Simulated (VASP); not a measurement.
# SrZn2Ge2: cell size and functional

Aim: relax SrZn2Ge2 at several levels of theory and compare the cells. The starting structure is a cell with measured lattice constants from the literature and the atomic positions of a computed structure of the Materials Project. The first relaxation on each setting starts from this cell expanded by 3 % in volume.

Calculated with VASP 6.6.1; Kohn-Sham DFT with plane waves and PAW; PBEsol, LDA, PBE, PBEsol + D3(BJ), r2SCAN and r2SCAN + rVV10.

## 1. The starting structure

Symmetry: I4/mmm, No. 139, tetragonal system. The conventional cell has a = 4.391 Å, b = 4.391 Å, c = 10.632 Å, α = 90.00°, β = 90.00°, γ = 90.00°. Nearest to Sr lie 8 Ge at 3.36 Å and 8 Zn at 3.45 Å. Nearest to Ge lie 1 Ge at 2.56 Å and 4 Zn at 2.59 Å and 4 Sr at 3.36 Å. Nearest to Zn lie 4 Ge at 2.59 Å and 4 Zn at 3.10 Å and 4 Sr at 3.45 Å. Farther neighbours are not listed.

## 2. Relaxation with PBEsol

PBEsol restores the gradient expansion of exchange and is tuned for the cells of solids. This run starts from the cell of an earlier relaxation, which isn't shown; the restart sets up the plane waves anew.

File INCAR:

```
SYSTEM = SrZn2Ge2
PREC = Accurate
ENCUT = 450
EDIFF = 1E-06
NELM = 100
ISMEAR = 1
SIGMA = 0.15
LREAL = .FALSE.
ALGO = Normal
GGA = PS
NBANDS = 38
LORBIT = 11
LWAVE = .FALSE.
LCHARG = .FALSE.
KPAR = 8
IBRION = 2
NSW = 50
ISIF = 3
EDIFFG = -0.006
```

File POSCAR:

```
SrZn2Ge2
1.0
   -2.1774893965      2.1774893965      5.2292068531
    2.1774893965     -2.1774893965      5.2292068531
    2.1774893965      2.1774893965     -5.2292068531
Sr Ge Zn
1 2 2
Direct
    0.0000000000      0.0000000000      0.0000000000
    0.3793826079      0.3793826079      0.0000000000
    0.6206173921      0.6206173921      0.0000000000
    0.7500000000      0.2500000000      0.5000000000
    0.2500000000      0.7500000000      0.5000000000
```

File KPOINTS:

```
Automatic mesh
0
Gamma
10 10 10
0 0 0
```

PAW data sets: Sr_sv, Ge_d and Zn (PBE family, release 64).

The run is started by

```bash
mpirun -np 8 vasp_std
```

What it wrote:

```text
[banner, memory and clock lines left out]
running    8 mpi-ranks, on    1 nodes
 distrk:  each k-point on    1 cores,    8 groups
 distr:  one band on    1 cores,    1 groups

 POSCAR found type information on POSCAR SrGeZn
 POSCAR found :  3 types and       5 ions
|                                                                             |
|           W    W    AA    RRRRR   N    N  II  N    N   GGGG   !!!           |
|           W    W   A  A   R    R  NN   N  II  NN   N  G    G  !!!           |
|           W    W  A    A  R    R  N N  N  II  N N  N  G       !!!           |
|           W WW W  AAAAAA  RRRRR   N  N N  II  N  N N  G  GGG   !            |
|           WW  WW  A    A  R   R   N   NN  II  N   NN  G    G                |
|           W    W  A    A  R    R  N    N  II  N    N   GGGG   !!!           |
|                                                                             |
|     For optimal performance we recommend to set                             |
|       NCORE = 2 up to number-of-cores-per-socket                            |
|     NCORE specifies how many cores store one orbital (NPAR=cpu/NCORE).      |
|     This setting can greatly improve the performance of VASP for DFT.       |
|     The default, NCORE=1 might be grossly inefficient on modern             |
|     multi-core architectures or massively parallel machines. Do your        |
|     Unfortunately you need to use the default for GW and RPA                |
|     calculations (for HF NCORE is supported but not extensively tested      |
|     yet).                                                                   |
|                                                                             |

|                                                                             |
|               ----> ADVICE to this user running VASP <----                  |
|                                                                             |
|     You enforced a specific xc type in the INCAR file but a different       |
|     [... a line on the potential file left out ...]
|     I HOPE YOU KNOW WHAT YOU ARE DOING!                                     |
|                                                                             |

 LDA part: xc-table for (Slater+PW92), standard interpolation
 POSCAR, INCAR and KPOINTS ok, starting setup
 FFT: planning ... GRIDC
 FFT: planning ... GRID_SOFT
 FFT: planning ... GRID
 WAVECAR not read
 entering main loop
       N       E                     dE             d eps       ncg     rms          rms(c)
DAV:   1     0.550765171228E+03    0.55077E+03   -0.27568E+04  8996   0.331E+03
DAV:   2     0.722963998772E+02   -0.47847E+03   -0.46147E+03  7752   0.769E+02
DAV:   3    -0.129743522807E+02   -0.85271E+02   -0.83980E+02  8384   0.203E+02
DAV:   4    -0.175804099781E+02   -0.46061E+01   -0.45763E+01 10218   0.511E+01
DAV:   5    -0.177525154246E+02   -0.17211E+00   -0.17194E+00 11716   0.899E+00    0.191E+01
DAV:   6    -0.169012424625E+02    0.85127E+00   -0.43710E+00 10712   0.308E+01    0.108E+01
DAV:   7    -0.168526756203E+02    0.48567E-01   -0.10406E+00  9568   0.103E+01    0.386E+00
DAV:   8    -0.168412063070E+02    0.11469E-01   -0.88973E-02 10868   0.311E+00    0.708E-01
DAV:   9    -0.168398749899E+02    0.13313E-02   -0.11786E-02 10920   0.675E-01    0.168E-01
DAV:  10    -0.168398225394E+02    0.52450E-04   -0.15455E-03 10048   0.298E-01    0.754E-02
DAV:  11    -0.168398319544E+02   -0.94150E-05   -0.19642E-04  9794   0.116E-01    0.178E-02
DAV:  12    -0.168398343222E+02   -0.23678E-05   -0.19397E-05  9064   0.356E-02    0.835E-03
DAV:  13    -0.168398348428E+02   -0.52062E-06   -0.31717E-06  8456   0.170E-02
   1 F= -.16839835E+02 E0= -.16839648E+02  d E =-.168398E+02
[...]
2 F= -.16839871E+02 E0= -.16839691E+02  d E =-.361015E-04
[...]
3 F= -.16839853E+02 E0= -.16839668E+02  d E =-.180501E-04
[...]
4 F= -.16839865E+02 E0= -.16839682E+02  d E =-.298794E-04
[...]
5 F= -.16839864E+02 E0= -.16839682E+02  d E =-.294702E-04
[...]
6 F= -.16839865E+02 E0= -.16839682E+02  d E =-.298663E-04
[...]
7 F= -.16839873E+02 E0= -.16839694E+02  d E =-.817043E-05
 trial-energy change:   -0.000008  1 .order   -0.000001   -0.000013    0.000010
 step:   0.7692(harm=  0.5245)  dis= 0.00000  next Energy=   -16.839874 (dE=-0.904E-05)
 bond charge predicted
       N       E                     dE             d eps       ncg     rms          rms(c)
DAV:   1    -0.168398760121E+02   -0.32701E-05   -0.57082E-05  9162   0.947E-02    0.135E-02
DAV:   2    -0.168398731733E+02    0.28388E-05   -0.12108E-05  8570   0.494E-02    0.569E-03
DAV:   3    -0.168398725471E+02    0.62618E-06   -0.69135E-07  4266   0.107E-02
   8 F= -.16839873E+02 E0= -.16839693E+02  d E =-.783796E-05
 curvature:  -0.11 expect dE=-0.965E-06 dE for cont linesearch -0.931E-06
 trial: gam=-0.22304 g(F)=  0.198E-09 g(S)=  0.839E-05 ort = 0.867E-05 (trialstep = 0.903E+00)
 search vector abs. value=  0.499E-05
 reached required accuracy - stopping structural energy minimisation
```

The job ended after 2.1 min (8 MPI ranks of Intel Xeon 6975P-C (Granite Rapids), shared host; peak memory 4.2 GiB; 17 min of CPU time).

The logs omit lines about the potential files and the build; timing stands in the text.

From OUTCAR (step 2):

```text
ion  position               nearest neighbor table
   1  0.000  0.000  0.000-   3 3.33   3 3.33   3 3.33   2 3.33   3 3.33   2 3.33   2 3.33   2 3.33
                             5 3.40   4 3.40   5 3.40   4 3.40   4 3.40   4 3.40   5 3.40   5 3.40
   2  0.379  0.379  0.000-   3 2.52   4 2.56   5 2.56   5 2.56   4 2.56   1 3.33   1 3.33   1 3.33
                             1 3.33   1 3.97
   3  0.621  0.621  0.000-   2 2.52   4 2.56   5 2.56   4 2.56   5 2.56   1 3.33   1 3.33   1 3.33
                             1 3.33   1 3.97
   4  0.750  0.250  0.500-   2 2.56   3 2.56   2 2.56   3 2.56   1 3.40   1 3.40   1 3.40   1 3.40

  LATTYP: Found a body centered tetragonal cell.
 ALAT       =     4.3549787930
 C/A-ratio  =     2.4014844166

 Subroutine GETGRP returns: Found 16 space group operations
 (whereof 16 operations were pure point group operations)

The static configuration has the point symmetry D_4h.

 Found    102 irreducible k-points:

   k-points           NKPTS =    102   k-points in BZ     NKDIM =    102   number of bands    NBANDS=     38

   dimension x,y,z NGX =    42 NGY =   42 NGZ =   42
   dimension x,y,z NGXF=    84 NGYF=   84 NGZF=   84

   ENCUT  =  450.0 eV  33.07 Ry    5.75 a.u.  10.50 10.50 10.50*2*pi/ulx,y,z

   NELECT =      62.0000    total number of electrons

 k-points in reciprocal lattice and weights: Automatic mesh
   0.00000000  0.00000000  0.00000000       0.001
   0.10000000  0.00000000 -0.00000000       0.008
   0.20000000  0.00000000 -0.00000000       0.008
   0.30000000  0.00000000  0.00000000       0.008
   0.40000000 -0.00000000  0.00000000       0.008
   0.50000000  0.00000000  0.00000000       0.004
   0.10000000  0.10000000  0.00000000       0.008
   0.20000000  0.10000000  0.00000000       0.016
   0.30000000  0.10000000  0.00000000       0.016
[...]
-0.40000000 -0.40000000  0.40000000       0.002
   0.50000000  0.50000000  0.50000000       0.001

 average (electrostatic) potential at core
       1 -36.6524       2 -74.2435       3 -74.2435       4 -35.1746       5 -35.1746

 E-fermi :   4.7237

 k-point     1 :       0.0000    0.0000    0.0000
  band No.  band energies     occupation
    ...
     29       2.1913      2.00000
     30       4.2026      2.00001
     31       4.2614      2.00012
     32       4.2614      2.00012
     33       4.5914      2.01625
     34       6.1212     -0.00000
     35       6.8515     -0.00000
     36       8.2802      0.00000
     37       9.3389      0.00000
     38      10.2109      0.00000

 k-point     2 :       0.1000    0.0000   -0.0000
  band No.  band energies     occupation
    ...
     28       1.7016      2.00000
     29       2.2767      2.00000
     30       3.5301      2.00000
     31       4.1552      2.00000
     32       4.6205      1.91152
     33       5.2524     -0.00001
     34       6.1859     -0.00000
     35       7.4119     -0.00000
     36       8.5033      0.00000
     37       9.2371      0.00000
    ...

 k-point     3 :       0.2000    0.0000   -0.0000
  band No.  band energies     occupation
    ...
     27      -0.3126      2.00000
     28       0.9533      2.00000
     29       2.4929      2.00000
     30       2.8337      2.00000
     31       3.9590      2.00000
     32       4.9748     -0.03943
     33       5.9505     -0.00000
     34       6.8684     -0.00000
     35       8.3605      0.00000
     36       8.6933      0.00000
    ...

  Total       -0.0099723     -0.0099723     -0.0259060      0.0000000      0.0000000      0.0000000
  in kB       -0.1612625     -0.1612625     -0.4189286      0.0000000      0.0000000      0.0000000
  external PRESSURE =      -0.2471512 kB  Pullay stress =       0.0000000 kB

  energy-cutoff  :      450.00
  volume of cell :       99.08
      direct lattice vectors                 reciprocal lattice vectors
    -2.177079810  2.177079810  5.225921914     0.000000000  0.229665443  0.095676898
     2.177079810 -2.177079810  5.225921914     0.229665443  0.000000000  0.095676898
     2.177079810  2.177079810 -5.225921914     0.229665443  0.229665443  0.000000000

 POSITION                                       TOTAL-FORCE (eV/Angst)
 -----------------------------------------------------------------------------------
     -0.00000      0.00000      0.00000        -0.000000     -0.000000     -0.000000
      0.00000      0.00000      3.96529         0.000000      0.000000      0.000045
      0.00000      0.00000      6.48655        -0.000000      0.000000     -0.000045
      0.00000      2.17708      2.61296        -0.000000     -0.000000     -0.000000
      2.17708      0.00000      2.61296         0.000000     -0.000000      0.000000
 -----------------------------------------------------------------------------------
    total drift:                               -0.000000     -0.000000      0.000000

  FREE ENERGIE OF THE ION-ELECTRON SYSTEM (eV)
  ---------------------------------------------------
  free  energy   TOTEN  =       -16.8398725471 eV

  energy  without entropy=      -16.8393337911  energy(sigma->0) =      -16.83969296

 reached required accuracy - stopping structural energy minimisation

 total charge
# of ion       s       p       d       tot
------------------------------------------
    1        2.008   5.736   0.256   8.000
    2        1.131   1.259  10.009  12.399
    3        1.131   1.259  10.009  12.399
    4        0.607   0.477   9.728  10.811
    5        0.607   0.477   9.728  10.811
--------------------------------------------------
tot          5.484   9.207  39.730  54.420

[... 3 further parts left out ...]
```

The PAW data sets were made with PBE, which is usual practice but a small mismatch for other functionals. The run keeps the 16 symmetry operations of its start, so it cannot find a distortion of lower symmetry.

With PBEsol the relaxed cell holds 19.815 Å³ an atom, -3.34 % against the measured cell, with a = 4.354 Å and c = 10.452 Å.

## 3. Relaxation with LDA

LDA, the lowest rung, knows the local density alone. This run starts from the cell of an earlier relaxation, which isn't shown; the restart sets up the plane waves anew.

Edit INCAR of step 2 so:

```diff
@@ -9,3 +9,3 @@
 ALGO = Normal
-GGA = PS
+GGA = CA
 NBANDS = 38
```

File POSCAR:

```
SrZn2Ge2
1.0
   -2.1520903130      2.1520903130      5.1555188300
    2.1520903130     -2.1520903130      5.1555188300
    2.1520903130      2.1520903130     -5.1555188300
Sr Ge Zn
1 2 2
Direct
    0.0000000000      0.0000000000      0.0000000000
    0.3791501182      0.3791501182      0.0000000000
    0.6208498818      0.6208498818      0.0000000000
    0.7500000000      0.2500000000      0.5000000000
    0.2500000000      0.7500000000      0.5000000000
```

KPOINTS is that of step 2.

PAW data sets: Sr_sv, Ge_d and Zn (LDA family, release 64).

The run is started by

```bash
mpirun -np 8 vasp_std
```

What it wrote:

```text
[banner, memory and clock lines left out]
running    8 mpi-ranks, on    1 nodes
[...]
[... a notice as in an earlier step ...]

 LDA part: xc-table for (Slater(with rela. corr.)+CA(PZ))
 , standard interpolation
 POSCAR, INCAR and KPOINTS ok, starting setup
[...]
entering main loop
       N       E                     dE             d eps       ncg     rms          rms(c)
DAV:   1     0.556942026847E+03    0.55694E+03   -0.27675E+04  8980   0.333E+03
DAV:   2     0.715959768537E+02   -0.48535E+03   -0.46815E+03  7752   0.780E+02
DAV:   3    -0.142954490633E+02   -0.85891E+02   -0.84691E+02  8376   0.205E+02
DAV:   4    -0.188411240050E+02   -0.45457E+01   -0.45184E+01 10136   0.511E+01
[...]
DAV:  11    -0.181185641798E+02   -0.27462E-05   -0.20556E-04  9948   0.129E-01    0.186E-02
DAV:  12    -0.181185658712E+02   -0.16914E-05   -0.20394E-05  9336   0.414E-02    0.826E-03
DAV:  13    -0.181185657253E+02    0.14587E-06   -0.38642E-06  8704   0.199E-02
   1 F= -.18118566E+02 E0= -.18118425E+02  d E =-.181186E+02
[... from here on, the cycles between the ionic steps are left out ...]
   2 F= -.18118610E+02 E0= -.18118467E+02  d E =-.447698E-04
   3 F= -.18118588E+02 E0= -.18118446E+02  d E =-.220705E-04
   4 F= -.18118603E+02 E0= -.18118460E+02  d E =-.372978E-04
   5 F= -.18118602E+02 E0= -.18118459E+02  d E =-.360387E-04
   6 F= -.18118603E+02 E0= -.18118460E+02  d E =-.368324E-04
   7 F= -.18118611E+02 E0= -.18118468E+02  d E =-.816400E-05
 trial-energy change:   -0.000008  1 .order   -0.000006   -0.000011   -0.000000
 step:   0.9626(harm=  0.9626)  dis= 0.00001  next Energy=   -18.118608 (dE=-0.580E-05)
 reached required accuracy - stopping structural energy minimisation
```

The job ended after 2 min (8 MPI ranks; peak memory 3.7 GiB).

OUTCAR, selected parts (step 3):

```text
  Total        0.0222973      0.0222973     -0.0050079      0.0000000      0.0000000      0.0000000
  in kB        0.3744444      0.3744444     -0.0840988      0.0000000      0.0000000      0.0000000
  external PRESSURE =       0.2215967 kB  Pullay stress =       0.0000000 kB

 POSITION                                       TOTAL-FORCE (eV/Angst)
 -----------------------------------------------------------------------------------
      0.00000      0.00000      0.00000        -0.000000     -0.000000      0.000000
      0.00000      0.00000      3.90665         0.000000      0.000000     -0.001371
      0.00000      0.00000      6.39716         0.000000      0.000000      0.001371
      0.00000      2.15166      2.57595        -0.000000     -0.000000      0.000000
      2.15166      0.00000      2.57595        -0.000000     -0.000000      0.000000
 -----------------------------------------------------------------------------------
    total drift:                                0.000000      0.000000     -0.000000

  FREE ENERGIE OF THE ION-ELECTRON SYSTEM (eV)
  ---------------------------------------------------
  free  energy   TOTEN  =       -18.1186107217 eV

  energy  without entropy=      -18.1181836800  energy(sigma->0) =      -18.11846837

[... 2 parts as in an earlier step ...]

[... 2 further parts left out ...]
[key lines of the parts left out:]
E-fermi :   4.9472
```

With LDA the relaxed cell holds 19.081 Å³ an atom, -6.92 % against the measured cell, with a = 4.303 Å and c = 10.304 Å. That is -3.71 % from PBEsol.

## 4. Relaxation with PBE

PBE, the usual starting point, adds the gradient of the density.

Edit INCAR of step 3 so:

```diff
@@ -9,3 +9,3 @@
 ALGO = Normal
-GGA = CA
+GGA = PE
 NBANDS = 38
```

File POSCAR:

```
SrZn2Ge2
1.0
   -2.2172390376      2.2172390376      5.3686370866
    2.2172390376     -2.2172390376      5.3686370866
    2.2172390376      2.2172390376     -5.3686370866
Sr Ge Zn
1 2 2
Direct
    0.0000000000      0.0000000000      0.0000000000
    0.3795852700      0.3795852700      0.0000000000
    0.6204147300      0.6204147300      0.0000000000
    0.7500000000      0.2500000000      0.5000000000
    0.2500000000      0.7500000000      0.5000000000
```

KPOINTS is that of step 3.

PAW data sets: Sr_sv, Ge_d and Zn (PBE family, release 64).

The run is started by

```bash
mpirun -np 8 vasp_std
```

What it wrote:

```text
[banner, memory and clock lines left out]
running    8 mpi-ranks, on    1 nodes
[...]
[... a notice as in an earlier step ...]

 LDA part: xc-table for (Slater+PW92), standard interpolation
 POSCAR, INCAR and KPOINTS ok, starting setup
[...]
entering main loop
       N       E                     dE             d eps       ncg     rms          rms(c)
DAV:   1     0.557703709941E+03    0.55770E+03   -0.27711E+04  8954   0.324E+03
DAV:   2     0.758995774467E+02   -0.48180E+03   -0.46596E+03  7752   0.776E+02
DAV:   3    -0.104735015383E+02   -0.86373E+02   -0.84982E+02  8420   0.203E+02
DAV:   4    -0.152170702714E+02   -0.47436E+01   -0.47030E+01 10114   0.514E+01
[...]
DAV:  12    -0.147011567605E+02   -0.29698E-05   -0.14146E-05  8422   0.236E-02    0.791E-03
DAV:  13    -0.147011579176E+02   -0.11571E-05   -0.22846E-06  7294   0.996E-03    0.175E-03
DAV:  14    -0.147011579739E+02   -0.56340E-07   -0.37872E-07  5394   0.510E-03
   1 F= -.14701158E+02 E0= -.14700840E+02  d E =-.147012E+02
[... from here on, the cycles between the ionic steps are left out ...]
   2 F= -.14702080E+02 E0= -.14701767E+02  d E =-.922296E-03
   3 F= -.14702063E+02 E0= -.14701754E+02  d E =-.905016E-03
   4 F= -.14702089E+02 E0= -.14701777E+02  d E =-.930565E-03
   5 F= -.14702079E+02 E0= -.14701768E+02  d E =-.920793E-03
   6 F= -.14702085E+02 E0= -.14701773E+02  d E =-.926564E-03
   7 F= -.14702222E+02 E0= -.14701941E+02  d E =-.137560E-03
   8 F= -.14702281E+02 E0= -.14702054E+02  d E =-.196749E-03
   9 F= -.14702285E+02 E0= -.14702048E+02  d E =-.200162E-03
  10 F= -.14702320E+02 E0= -.14702098E+02  d E =-.354881E-04
  11 F= -.14702317E+02 E0= -.14702093E+02  d E =-.325183E-04
  12 F= -.14702319E+02 E0= -.14702095E+02  d E =-.340700E-04
  13 F= -.14702319E+02 E0= -.14702096E+02  d E =-.343539E-04
  14 F= -.14702324E+02 E0= -.14702107E+02  d E =-.460524E-05
  15 F= -.14702327E+02 E0= -.14702107E+02  d E =-.746300E-05
[...]
reached required accuracy - stopping structural energy minimisation
```

It took 5.2 min on 8 MPI ranks; peak memory 4.5 GiB.

Parts of OUTCAR (step 4):

```text
  Total       -0.0133752     -0.0133752     -0.0113223      0.0000000     -0.0000000      0.0000000
  in kB       -0.2041741     -0.2041741     -0.1728362      0.0000000     -0.0000000      0.0000000
  external PRESSURE =      -0.1937281 kB  Pullay stress =       0.0000000 kB

 POSITION                                       TOTAL-FORCE (eV/Angst)
 -----------------------------------------------------------------------------------
      0.00000      0.00000      0.00000         0.000000      0.000000     -0.000000
      0.00000      0.00000      4.04883        -0.000000     -0.000000     -0.002236
      0.00000      0.00000      6.61740         0.000000      0.000000      0.002236
      0.00000      2.21812      2.66656         0.000000      0.000000     -0.000000
      2.21812      0.00000      2.66656         0.000000      0.000000      0.000000
 -----------------------------------------------------------------------------------
    total drift:                               -0.000000     -0.000000      0.000000

  FREE ENERGIE OF THE ION-ELECTRON SYSTEM (eV)
  ---------------------------------------------------
  free  energy   TOTEN  =       -14.7023265170 eV

  energy  without entropy=      -14.7016685840  energy(sigma->0) =      -14.70210721

[... 2 parts as in an earlier step ...]

[... 2 further parts left out ...]
[key lines of the parts left out:]
E-fermi :   4.4207
```

Logs of long relaxations may skip ionic steps without a mark.

With PBE the relaxed cell holds 20.991 Å³ an atom, +2.40 % against the measured cell, with a = 4.436 Å and c = 10.666 Å. That is +5.93 % from PBEsol.

[end of part 1 of 2]

[Lines on the potential files, build, host, timing and source positions are cut from VASP's logs without a mark.]

[Logs are printed without paths, hosts, clocks, repeated set-up lines and the standing remarks that a program may print on its own settings, such as how far it seeks lower states.]

[Hosts, paths, dates, database ids (printed as entryN), source tags and the programs' standing remarks are cut or masked in the printed files.]
